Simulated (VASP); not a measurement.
# YHSe (P-6m2) in VASP: further runs

The runs below take YHSe through single point, with r2SCAN.

Program: VASP 6.6.1. These are calculated values, not measurements. Logs are shortened: lines on timing, memory, paths and dates and some standing lists are left out, and cuts for length are marked.

## (1) The cell of the first run

It takes space group P-6m2 (No. 187, hexagonal). Conventional cell: a = 3.721 Å, b = 3.721 Å, c = 4.172 Å, α = 90.00°, β = 90.00°, γ = 120.00°. Y (site symmetry -6m2) has 3 H at 2.15 Å within 2.8 Å. H (site symmetry -6m2) has 3 Y at 2.15 Å within 2.8 Å. Se (site symmetry -6m2) has 6 H at 2.99 Å and 6 Y at 2.99 Å and 6 Se at 3.72 Å within 3.9 Å.

## (2) Single point, r2SCAN

Contents of POSCAR:

```
YHSe
1.0
    3.7208227479      0.0000000000      0.0000000000
   -1.8604113740      3.2223270227      0.0000000000
    0.0000000000      0.0000000000      4.1724183693
Y H Se
1 1 1
Direct
    0.0000000000      0.0000000000      0.0000000000
    0.3333333333      0.6666666667      0.0000000000
    0.6666666667      0.3333333333      0.5000000000
```

Contents of INCAR.step1:

```
ALGO = Normal ; EDIFF = 1E-4
ENCUT = 520 ; GGA = PE
ISMEAR = 0 ; LASPH = T
LCHARG = F ; LREAL = F
LWAVE = T ; NBANDS = 16
NELM = 60 ; PREC = Accurate
SIGMA = 0.05
```

Contents of INCAR.step2:

```
ALGO = Normal ; EDIFF = 1E-6
ENCUT = 520 ; ISIF = 2
ISMEAR = 0 ; ISTART = 1
LASPH = T ; LCHARG = F
LMIXTAU = T ; LREAL = F
LWAVE = F ; METAGGA = R2SCAN
NBANDS = 16 ; NELM = 60
PREC = Accurate ; SIGMA = 0.05
```

Contents of KPOINTS:

```
k-points
0
Gamma
  9 9 8
```

Potentials or basis: VASP PAW PBE potentials, release 64 (Y_sv, H, Se).

Launch:

```
$ cat potpaw_PBE.64/Y_sv/POTCAR potpaw_PBE.64/H/POTCAR potpaw_PBE.64/Se/POTCAR > POTCAR
$ cp INCAR.step1 INCAR
$ mpirun -np 1 vasp_std > vasp.out
$ cp INCAR.step2 INCAR
$ mpirun -np 1 vasp_std > vasp.out
```

OUTCAR:

```text
EDIFF = 1E-6
   ENCUT = 520
   ISIF = 2
   ISMEAR = 0
   ISTART = 1
   LASPH = T
   LREAL = F
   METAGGA = R2SCAN
   NELM = 60
   PREC = Accurate

 ion  position               nearest neighbor table
   1  0.000  0.000  0.000-   2 2.15   2 2.15   2 2.15   3 2.99   3 2.99   3 2.99   3 2.99   3 2.99
                             3 2.99
   2  0.333  0.667  0.000-   1 2.15   1 2.15   1 2.15
   3  0.667  0.333  0.500-   1 2.99   1 2.99   1 2.99   1 2.99   1 2.99   1 2.99

  LATTYP: Found a hexagonal cell.
 ALAT       =     3.7208227479
 C/A-ratio  =     1.1213698292

  Lattice vectors:

 A1 = (   3.7208227479,   0.0000000000,   0.0000000000)
 A2 = (  -1.8604113740,   3.2223270227,   0.0000000000)
 A3 = (   0.0000000000,   0.0000000000,   4.1724183693)

Analysis of symmetry for initial positions (statically):
=====================================================================
 Subroutine PRICEL returns:
 Original cell was already a primitive cell.

 Routine SETGRP: Setting up the symmetry group for a
 hexagonal supercell.

 Subroutine GETGRP returns: Found 12 space group operations
 (whereof 12 operations were pure point group operations)
 out of a pool of 24 trial point group operations.

The static configuration has the point symmetry D_3h.

Analysis of symmetry for dynamics (positions and initial velocities):
=====================================================================
 Subroutine PRICEL returns:
 Original cell was already a primitive cell.

 Routine SETGRP: Setting up the symmetry group for a
 hexagonal supercell.

 Subroutine GETGRP returns: Found 12 space group operations
 (whereof 12 operations were pure point group operations)
 out of a pool of 24 trial point group operations.

The dynamic configuration has the point symmetry D_3h.

 Subroutine INISYM returns: Found 12 space group operations
 (whereof 12 operations are pure point group operations),
 and found     1 'primitive' translations

----------------------------------------------------------------------------------------

                                     Primitive cell

  volume of cell :      50.0261

  direct lattice vectors                    reciprocal lattice vectors
     3.720822748  0.000000000  0.000000000     0.268757763  0.155167367  0.000000000
    -1.860411374  3.222327023  0.000000000     0.000000000  0.310334734  0.000000000
     0.000000000  0.000000000  4.172418369     0.000000000  0.000000000  0.239669159

  length of vectors
     3.720822748  3.720822748  4.172418369     0.310334734  0.310334734  0.239669159

  position of ions in fractional coordinates (direct lattice)
     0.000000000  0.000000000  0.000000000
     0.333333333  0.666666667  0.000000000
     0.666666667  0.333333333  0.500000000

  ion indices of the primitive-cell ions
   primitive index   ion index
                 1           1
                 2           2
                 3           3

----------------------------------------------------------------------------------------

 KPOINTS: k-points

Automatic generation of k-mesh.
 Grid dimensions read from file:
 generate k-points for:    9    9    8

 Generating k-lattice:

  Cartesian coordinates                     Fractional coordinates (reciprocal lattice)
     0.029861974  0.017240819  0.000000000     0.111111111 -0.000000000  0.000000000
     0.000000000  0.034481637  0.000000000     0.000000000  0.111111111  0.000000000
     0.000000000  0.000000000  0.029958645     0.000000000  0.000000000  0.125000000

  Length of vectors
     0.034481637  0.034481637  0.029958645

  Shift w.r.t. Gamma in fractional coordinates (k-lattice)
     0.000000000  0.000000000  0.000000000

 Subroutine IBZKPT returns following result:
 ===========================================

 Found     60 irreducible k-points:

 Following reciprocal coordinates:
            Coordinates               Weight
  0.000000  0.000000  0.000000      1.000000
  0.111111  0.000000  0.000000      6.000000
  0.222222  0.000000  0.000000      6.000000
  0.333333  0.000000  0.000000      6.000000
  0.444444  0.000000  0.000000      6.000000
  0.111111  0.111111  0.000000      6.000000
[... 16 lines left out ...]
  0.333333  0.222222  0.125000     24.000000
  0.333333  0.333333  0.125000      4.000000
 [... further k-points ...]
   k-points           NKPTS =     60   k-points in BZ     NKDIM =     60   number of bands    NBANDS=     16
   number of dos      NEDOS =    301   number of ions     NIONS =      3
   total plane-waves  NPLWV =  25088
   dimension x,y,z NGX =    28 NGY =   28 NGZ =   32
   dimension x,y,z NGXF=    56 NGYF=   56 NGZF=   64
   ions per type =               1   1   1
   NGX,Y,Z   is equivalent  to a cutoff of  12.51, 12.51, 12.75 a.u.
   NGXF,Y,Z  is equivalent  to a cutoff of  25.02, 25.02, 25.50 a.u.
 SYSTEM =  unknown system
   PREC   = accura    normal or accurate (medium, high low for compatibility)
   ISTART =      1    job   : 0-new  1-cont  2-samecut
[... 61 lines left out ...]
 Fermi energy:         3.4845647659

 k-point     1 :       0.0000    0.0000    0.0000
  band No.  band energies     occupation
      1     -39.8545      2.00000
      2     -19.1780      2.00000
      3     -19.0404      2.00000
      4     -19.0404      2.00000
      5      -9.7267      2.00000
      6      -0.5025      2.00000
[... 8 lines left out ...]
     15      11.2018      0.00000
     16      13.8515      0.00000

 k-point     2 :       0.1111    0.0000    0.0000
  band No.  band energies     occupation
      1     -39.8506      2.00000
      2     -19.1710      2.00000
      3     -19.0913      2.00000
      4     -19.0500      2.00000
      5      -9.6127      2.00000
      6      -0.4913      2.00000
[... 8 lines left out ...]
     15      11.7617      0.00000
     16      13.7017      0.00000

 k-point     3 :       0.2222    0.0000    0.0000
  band No.  band energies     occupation
      1     -39.8408      2.00000
      2     -19.2169      2.00000
      3     -19.1534      2.00000
      4     -19.0745      2.00000
      5      -9.3137      2.00000
      6      -0.6497      2.00000
[... 8 lines left out ...]
     15      12.3285      0.00000
     16      13.7310      0.00000

 k-point     4 :       0.3333    0.0000    0.0000
  band No.  band energies     occupation
      1     -39.8296      2.00000
      2     -19.3546      2.00000
      3     -19.1332      2.00000
      4     -19.1020      2.00000
      5      -8.9496      2.00000
      6      -1.1031      2.00000
[... 8 lines left out ...]
     15      12.2910      0.00000
     16      13.8111      0.00000

 k-point     5 :       0.4444    0.0000    0.0000
  band No.  band energies     occupation
      1     -39.8223      2.00000
      2     -19.4418      2.00000
      3     -19.1200      2.00000
      4     -19.1199      2.00000
      5      -8.6928      2.00000
      6      -1.4789      2.00000
[... 8 lines left out ...]
     15      11.1555      0.00000
     16      14.4081      0.00000

 k-point     6 :       0.1111    0.1111    0.0000
  band No.  band energies     occupation
      1     -39.8438      2.00000
      2     -19.1748      2.00000
      3     -19.1587      2.00000
      4     -19.0718      2.00000
      5      -9.4061      2.00000
      6      -0.5623      2.00000
[... 8 lines left out ...]
     15      12.3382      0.00000
     16      13.7558      0.00000
[... 267 lines left out ...]
 k-point    21 :       0.4444    0.1111    0.1250
  band No.  band energies     occupation
      1     -39.8199      2.00000
      2     -19.4322      2.00000
      3     -19.1527      2.00000
      4     -19.1290      2.00000
      5      -8.6331      2.00000
      6      -1.3163      2.00000
[... 8 lines left out ...]
     15      11.6829      0.00000
     16      13.6094      0.00000

 k-point    22 :       0.2222    0.2222    0.1250
  band No.  band energies     occupation
      1     -39.8242      2.00000
      2     -19.3550      2.00000
      3     -19.1700      2.00000
      4     -19.1377      2.00000
      5      -8.7760      2.00000
      6      -0.9782      2.00000
[... 8 lines left out ...]
     15      12.2187      0.00000
     16      14.0482      0.00000

 k-point    23 :       0.3333    0.2222    0.1250
  band No.  band energies     occupation
      1     -39.8186      2.00000
      2     -19.3834      2.00000
      3     -19.2229      2.00000
      4     -19.1265      2.00000
      5      -8.5975      2.00000
      6      -1.0016      2.00000
[... 8 lines left out ...]
     15      12.1783      0.00000
     16      13.4408      0.00000

 k-point    24 :       0.3333    0.3333    0.1250
  band No.  band energies     occupation
      1     -39.8167      2.00000
      2     -19.3317      2.00000
      3     -19.3038      2.00000
      4     -19.1226      2.00000
      5      -8.5363      2.00000
      6      -0.7586      2.00000
[... 8 lines left out ...]
     15      11.9248      0.00000
     16      12.9070      0.00000

 [... further k-points ...]

------------------------ aborting loop because EDIFF is reached ----------------------------------------

  FORCE on cell =-STRESS in cart. coord.  units (eV):
  Direction    XX          YY          ZZ          XY          YZ          ZX
  --------------------------------------------------------------------------------------
  -------------------------------------------------------------------------------------
  Total        1.6998383      1.6998383     -3.1033782     -0.0000000     -0.0000000      0.0000000
  in kB       54.4404554     54.4404554    -99.3914079     -0.0000000     -0.0000000      0.0000000
  external PRESSURE =       3.1631676 kB  Pullay stress =       0.0000000 kB

 VOLUME and BASIS-vectors are now :
 -----------------------------------------------------------------------------
  energy-cutoff  :      520.00
  volume of cell :       50.03
      direct lattice vectors                 reciprocal lattice vectors
     3.720822748  0.000000000  0.000000000     0.268757763  0.155167367  0.000000000
    -1.860411374  3.222327023  0.000000000     0.000000000  0.310334734  0.000000000
     0.000000000  0.000000000  4.172418369     0.000000000  0.000000000  0.239669159

 POSITION                                       TOTAL-FORCE (eV/Angst)
 -----------------------------------------------------------------------------------
      0.00000      0.00000      0.00000         0.000000     -0.000000      0.000000
     -0.00000      2.14822      0.00000        -0.000000     -0.000000      0.000000
      1.86041      1.07411      2.08621        -0.000000      0.000000      0.000000
 -----------------------------------------------------------------------------------
    total drift:                                0.000000     -0.000000      0.000000

  FREE ENERGIE OF THE ION-ELECTRON SYSTEM (eV)
  ---------------------------------------------------
  free  energy   TOTEN  =       -42.9096784832 eV

  energy  without entropy=      -42.9096784832  energy(sigma->0) =      -42.90967848
```

It took 2.3 min on 1 thread of Intel Xeon Platinum 8124M at 3.00GHz (Skylake/Cascade Lake), shared host; peak memory 0.22 GiB.

What came out:

* Free energy: -42.9097 eV
* Pressure: 0.3 GPa
* Band gap on the k mesh: 2.66 eV (least direct gap 2.73 eV)

Stress tensor (GPa, compression positive):
```
 5.44  0.00  0.00
 0.00  5.44  0.00
 0.00  0.00 -9.94
```

Levels at points of the mesh, in eV from the valence-band top:
| k point | band 6 | band 7 | band 8 | band 9 | band 10 | band 11 | band 12 | band 13 |
| --- | --- | --- | --- | --- | --- | --- | --- | --- |
| (0.00, 0.00, 0.00) | -3.73 | -1.64 | -0.36 | -0.36 | 3.24 | 4.46 | 4.46 | 5.03 |
| (0.00, 0.00, 0.50) | -6.01 | -0.01 | -0.01 | 0.00 | 2.73 | 2.73 | 5.09 | 5.09 |

Caveat: the stress differs along the axes, from -10 to 5 GPa; the PAW data sets were made with another functional, which shifts forces and pressure a little.

## (3) Single point, r2SCAN

Contents of POSCAR:

```
YHSe
1.0
    3.8935533726      0.0000000000      0.0000000000
   -1.9467766863      3.3719161316      0.0000000000
    0.0000000000      0.0000000000      3.8104261356
Y H Se
1 1 1
Direct
    0.0000000000      0.0000000000      0.0000000000
    0.3333333333      0.6666666667      0.0000000000
    0.6666666667      0.3333333333      0.5000000000
```

Contents of INCAR.step1:

```
SYSTEM = YHSe
ALGO = Normal ; EDIFF = 1E-4
ENCUT = 520 ; GGA = PE
ISMEAR = 0 ; LASPH = .TRUE.
LCHARG = .FALSE. ; LREAL = .FALSE.
LWAVE = .TRUE. ; NBANDS = 16
NELM = 100 ; PREC = Accurate
SIGMA = 0.05
```

Contents of INCAR.step2:

```
SYSTEM = YHSe
ALGO = Normal ; EDIFF = 1E-7
ENCUT = 520 ; ISIF = 2
ISMEAR = 0 ; ISTART = 1
LASPH = .TRUE. ; LCHARG = .FALSE.
LMIXTAU = .TRUE. ; LREAL = .FALSE.
LWAVE = .FALSE. ; METAGGA = R2SCAN
NBANDS = 16 ; NELM = 100
PREC = Accurate ; SIGMA = 0.05
```

Contents of KPOINTS:

```
k-points
0
G
  9 9 8
  0 0 0
```

Potentials or basis: VASP PAW PBE potentials, release 64 (Y_sv, H, Se).

Launch:

```
$ cat potpaw_PBE.64/Y_sv/POTCAR potpaw_PBE.64/H/POTCAR potpaw_PBE.64/Se/POTCAR > POTCAR
$ cp INCAR.step1 INCAR
$ mpirun -np 1 vasp_std > vasp.out
$ cp INCAR.step2 INCAR
$ mpirun -np 1 vasp_std > vasp.out
```

Wall time 2.9 min (1 thread of Intel Xeon Platinum 8124M at 3.00GHz (Skylake/Cascade Lake), shared host); peak memory 0.22 GiB.

The run converged. Its results:

```yaml
Free_energy: -43.0290 eV
Pressure: 0.0 GPa
Band_gap_on_the_k_mesh: 1.63 eV (least direct gap 2.24 eV)
```

Stress tensor (GPa, compression positive):
```
-2.22  0.00  0.00
 0.00 -2.22  0.00
 0.00  0.00  4.30
```

Levels at points of the mesh, in eV from the valence-band top:
```
           k point  band 5  band 6  band 7  band 8  band 9  band 10  band 11  band 12  band 13  band 14
(0.00, 0.00, 0.00)  -13.65   -3.38   -1.77   -1.77   -1.51     1.63     4.34     4.34     4.48     4.48
(0.00, 0.00, 0.50)  -12.74   -6.29   -1.38   -1.38    0.00     2.24     2.24     4.04     4.04     5.73
```

Caveat: the stress differs along the axes, from -2 to 4 GPa; the PAW data sets were made with another functional, which shifts forces and pressure a little.

## (4) Single point, r2SCAN

Contents of POSCAR:

```
YHSe
1.0
    3.7789699954      0.0000000000      0.0000000000
   -1.8894849977      3.2726840161      0.0000000000
    0.0000000000      0.0000000000      4.0450037138
Y H Se
1 1 1
Direct
    0.0000000000      0.0000000000      0.0000000000
    0.3333333333      0.6666666667      0.0000000000
    0.6666666667      0.3333333333      0.5000000000
```

Contents of INCAR.step1:

```
ALGO     = Normal         # electronic algorithm
EDIFF    = 1E-4           # SCF threshold, eV
ENCUT    = 520            # plane-wave cutoff, eV
GGA      = PE             # functional
ISMEAR   = 0              # smearing method
LASPH    = True           # aspherical terms in the spheres
LCHARG   = False          # write CHGCAR
LREAL    = False          # projectors in reciprocal space
LWAVE    = True           # write WAVECAR
NBANDS   = 16             # bands
NELM     = 100            # most SCF steps
PREC     = Accurate       # precision mode
SIGMA    = 0.05           # smearing width, eV
```

Contents of INCAR.step2:

```
ALGO     = Normal         # electronic algorithm
EDIFF    = 1E-6           # SCF threshold, eV
ENCUT    = 520            # plane-wave cutoff, eV
ISIF     = 2              # what is computed and relaxed
ISMEAR   = 0              # smearing method
ISTART   = 1            
LASPH    = True           # aspherical terms in the spheres
LCHARG   = False          # write CHGCAR
LMIXTAU  = True         
LREAL    = False          # projectors in reciprocal space
LWAVE    = False          # write WAVECAR
METAGGA  = R2SCAN         # meta-GGA
NBANDS   = 16             # bands
NELM     = 100            # most SCF steps
PREC     = Accurate       # precision mode
SIGMA    = 0.05           # smearing width, eV
```

Contents of KPOINTS:

```
k-points
0
Gamma
  9 9 8
```

Launch:

```
$ cat potpaw_PBE.64/Y_sv/POTCAR potpaw_PBE.64/H/POTCAR potpaw_PBE.64/Se/POTCAR > POTCAR
$ cp INCAR.step1 INCAR
$ mpirun -np 1 vasp_std > vasp.out
$ cp INCAR.step2 INCAR
$ mpirun -np 1 vasp_std > vasp.out
```

Run time: 2.1 min. Hardware: 1 thread of Intel Xeon Platinum 8124M at 3.00GHz (Skylake/Cascade Lake), shared host; peak memory 0.23 GiB.

Results (log left out):

```
Free energy            : -43.0206 eV
Pressure               : 0.1 GPa
Band gap on the k mesh : 2.52 eV
```

Stress tensor (GPa, compression positive):
```
 2.60  0.00  0.00
 0.00  2.60  0.00
 0.00  0.00 -4.99
```

Levels at points of the mesh, in eV from the valence-band top:
| k point | band 7 | band 8 | band 9 | band 10 | band 11 | band 12 |
| --- | --- | --- | --- | --- | --- | --- |
| (0.00, 0.00, 0.00) | -1.68 | -0.91 | -0.91 | 2.63 | 4.38 | 4.38 |
| (0.00, 0.00, 0.50) | -0.55 | -0.55 | 0.00 | 2.52 | 2.52 | 4.69 |

Caveat: the stress differs along the axes, from -5 to 3 GPa; the PAW data sets were made with another functional, which shifts forces and pressure a little.

## (5) The runs side by side

```tsv
cell	gap on the mesh (eV)	pressure (GPa)
a = 3.721, b = 3.721, c = 4.172 Å, angles 90.0, 90.0, 120.0°, 3 atoms	2.66	0.3
a = 3.894, b = 3.894, c = 3.810 Å, angles 90.0, 90.0, 120.0°, 3 atoms	1.63	0.0
a = 3.779, b = 3.779, c = 4.045 Å, angles 90.0, 90.0, 120.0°, 3 atoms	2.52	0.1
```

Alike in all rows: task single point; level r2SCAN; potentials or basis VASP PAW PBE potentials, release 64 (Y_sv, H, Se); no spin polarisation; k mesh 9 × 9 × 8; cutoff (eV) 520; smearing gaussian 0.05 eV.

Caveats: the PAW data sets were made with another functional, which shifts forces and pressure a little; the stress differs along the axes, from -10 to 5 GPa (at least some runs); the stress differs along the axes, from -2 to 4 GPa (at least some runs); the stress differs along the axes, from -5 to 3 GPa (at least some runs).

Total energies depend on the potentials used, so only differences within one code and one set of settings carry meaning.
